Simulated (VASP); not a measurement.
**LuN in VASP 6.6.1, single-point calculation**

INCAR

```
ENCUT = 520
NSW = 0
LWAVE = .FALSE.
ISIF = 2
EDIFF = 1E-7
PREC = Accurate
NELM = 120
LCHARG = .FALSE.
IBRION = -1
LREAL = .FALSE.
NBANDS = 9
SIGMA = 0.1
ISMEAR = 0
GGA = PE
LASPH = .TRUE.
```

KPOINTS

```
KPOINTS created by Atomic Simulation Environment
0
Gamma
10 10 10
0 0 0
```

POSCAR

```
Lu N
 1.0000000000000000
     0.0000000000000000    2.3689074902635379    2.3689074902635379
     2.3689074902635379    0.0000000000000000    2.3689074902635379
     2.3689074902635379    2.3689074902635379   -0.0000000000000000
 Lu  N
   1   1
Cartesian
 -0.0000000000000000  0.0000000000000000  0.0000000000000000
  2.3689074902635379  2.3689074902635379  2.3689074902635379
```

The recommended PBE PAW datasets give the neutral cell 14 valence electrons.

Command

```
mpirun -np 1 vasp_std
```

OSZICAR

```
N       E                     dE             d eps       ncg     rms          rms(c)
DAV:   1     0.361746873363E+02    0.36175E+02   -0.73214E+03  1225   0.180E+03
DAV:   2    -0.145033459692E+02   -0.50678E+02   -0.47966E+02  1404   0.388E+02
DAV:   3    -0.185814826225E+02   -0.40781E+01   -0.39461E+01  1088   0.190E+02
DAV:   4    -0.187891219269E+02   -0.20764E+00   -0.20527E+00  1523   0.296E+01
DAV:   5    -0.187908971227E+02   -0.17752E-02   -0.17700E-02  1514   0.152E+00    0.278E+01
DAV:   6    -0.166211640146E+02    0.21697E+01   -0.19191E+01  1440   0.489E+01    0.244E+01
DAV:   7    -0.165459531609E+02    0.75211E-01   -0.88158E-01  1488   0.112E+01    0.153E+01
DAV:   8    -0.165506520703E+02   -0.46989E-02   -0.44770E-02  1393   0.562E+00    0.183E+00
DAV:   9    -0.165501722299E+02    0.47984E-03   -0.13067E-03  1428   0.917E-01    0.483E-01
DAV:  10    -0.165503063126E+02   -0.13408E-03   -0.20379E-04  1280   0.212E-01    0.106E-01
DAV:  11    -0.165503063463E+02   -0.33641E-07   -0.86184E-06  1234   0.374E-02    0.134E-02
DAV:  12    -0.165503067006E+02   -0.35437E-06   -0.28526E-06  1516   0.281E-02    0.306E-03
DAV:  13    -0.165503066778E+02    0.22865E-07   -0.16733E-07   707   0.800E-03
   1 F= -.16550307E+02 E0= -.16550255E+02  d E =-.103050E-03
```

From OUTCAR

```
k-points           NKPTS =     47   k-points in BZ     NKDIM =     47   number of bands    NBANDS=      9

   NELECT =      14.0000    total number of electrons

   dimension x,y,z NGX =    28 NGY =   28 NGZ =   28
   dimension x,y,z NGXF=    56 NGYF=   56 NGZF=   56

  energy-cutoff  :      520.00
  volume of cell :       26.59
      direct lattice vectors                 reciprocal lattice vectors
     0.000000000  2.368907490  2.368907490    -0.211067761  0.211067761  0.211067761
     2.368907490  0.000000000  2.368907490     0.211067761 -0.211067761  0.211067761
     2.368907490  2.368907490  0.000000000     0.211067761  0.211067761 -0.211067761

 k-points in reciprocal lattice and weights: KPOINTS created by Atomic Simulation Env
   0.00000000  0.00000000  0.00000000       0.001
   0.10000000  0.00000000  0.00000000       0.008
   0.20000000  0.00000000  0.00000000       0.008
   0.30000000  0.00000000  0.00000000       0.008
   0.40000000  0.00000000  0.00000000       0.008
   0.50000000  0.00000000  0.00000000       0.004
   0.10000000  0.10000000  0.00000000       0.006
   0.20000000  0.10000000  0.00000000       0.024
   ...

 E-fermi :   4.0243

 k-point     1 :       0.0000    0.0000    0.0000
  band No.  band energies     occupation
      1     -20.6063      2.00000
      2     -20.6063      2.00000
      3     -20.6063      2.00000
      4      -9.8369      2.00000
      5       3.9152      1.87703
      6       3.9152      1.87703
      7       3.9152      1.87702
      8       7.4877      0.00000
      9       7.7582      0.00000

 k-point     2 :       0.1000    0.0000    0.0000
  band No.  band energies     occupation
      1     -20.7019      2.00000
      2     -20.6138      2.00000
      3     -20.6138      2.00000
      4      -9.6426      2.00000
      5       3.1384      2.00000
      6       3.5473      2.00000
      7       3.5473      2.00000
      8       7.5222      0.00000
      9       7.7702      0.00000

 k-point     3 :       0.2000    0.0000    0.0000
  band No.  band energies     occupation
      1     -20.9411      2.00000
      2     -20.6331      2.00000
      3     -20.6331      2.00000
      4      -9.1277      2.00000
      5       1.6960      2.00000
      6       2.7976      2.00000
      7       2.7976      2.00000
      8       7.7038      0.00000
      9       8.5237      0.00000

 k-point     4 :       0.3000    0.0000    0.0000
  band No.  band energies     occupation
      1     -21.2177      2.00000
      2     -20.6569      2.00000
      3     -20.6569      2.00000
      4      -8.4635      2.00000
      5       0.3194      2.00000
      6       2.0939      2.00000
      7       2.0939      2.00000
      8       8.2798      0.00000
      9       9.6050      0.00000

 k-point     5 :       0.4000    0.0000    0.0000
  band No.  band energies     occupation
      1     -21.4283      2.00000
      2     -20.6759      2.00000
      3     -20.6759      2.00000
      4      -7.8807      2.00000
      5      -0.6824      2.00000
      6       1.6250      2.00000
      7       1.6250      2.00000
      8       9.3007      0.00000
      9      10.7368      0.00000

 ...

  Total        0.2823106      0.2823106      0.2823106      0.0000000     -0.0000000      0.0000000
  in kB       17.0123173     17.0123173     17.0123173      0.0000000     -0.0000000      0.0000000
  external PRESSURE =      17.0123173 kB  Pullay stress =       0.0000000 kB

 POSITION                                       TOTAL-FORCE (eV/Angst)
 -----------------------------------------------------------------------------------
      0.00000      0.00000      0.00000         0.000000      0.000000      0.000000
      2.36891      2.36891      2.36891        -0.000000     -0.000000     -0.000000
 -----------------------------------------------------------------------------------
    total drift:                                0.000000      0.000000      0.000000

  FREE ENERGIE OF THE ION-ELECTRON SYSTEM (eV)
  ---------------------------------------------------
  free  energy   TOTEN  =       -16.5503066778 eV

  energy  without entropy=      -16.5502036275  energy(sigma->0) =      -16.55025515
```

It converged. Results: gap between bands v and c on the k mesh 0.22 eV; least direct gap on the k mesh 0.78 eV; pressure 1.7 GPa. Band v is the last that the valence electrons fill when counted band by band, and c is the next.

On sound settings PBE gives a gap of 0.22 eV on its mesh and a pressure of 1.7 GPa for the intended cell.

The run took about 20 s on one core of a shared host (Intel Xeon Platinum 8488C) and held 0.16 GiB at most.
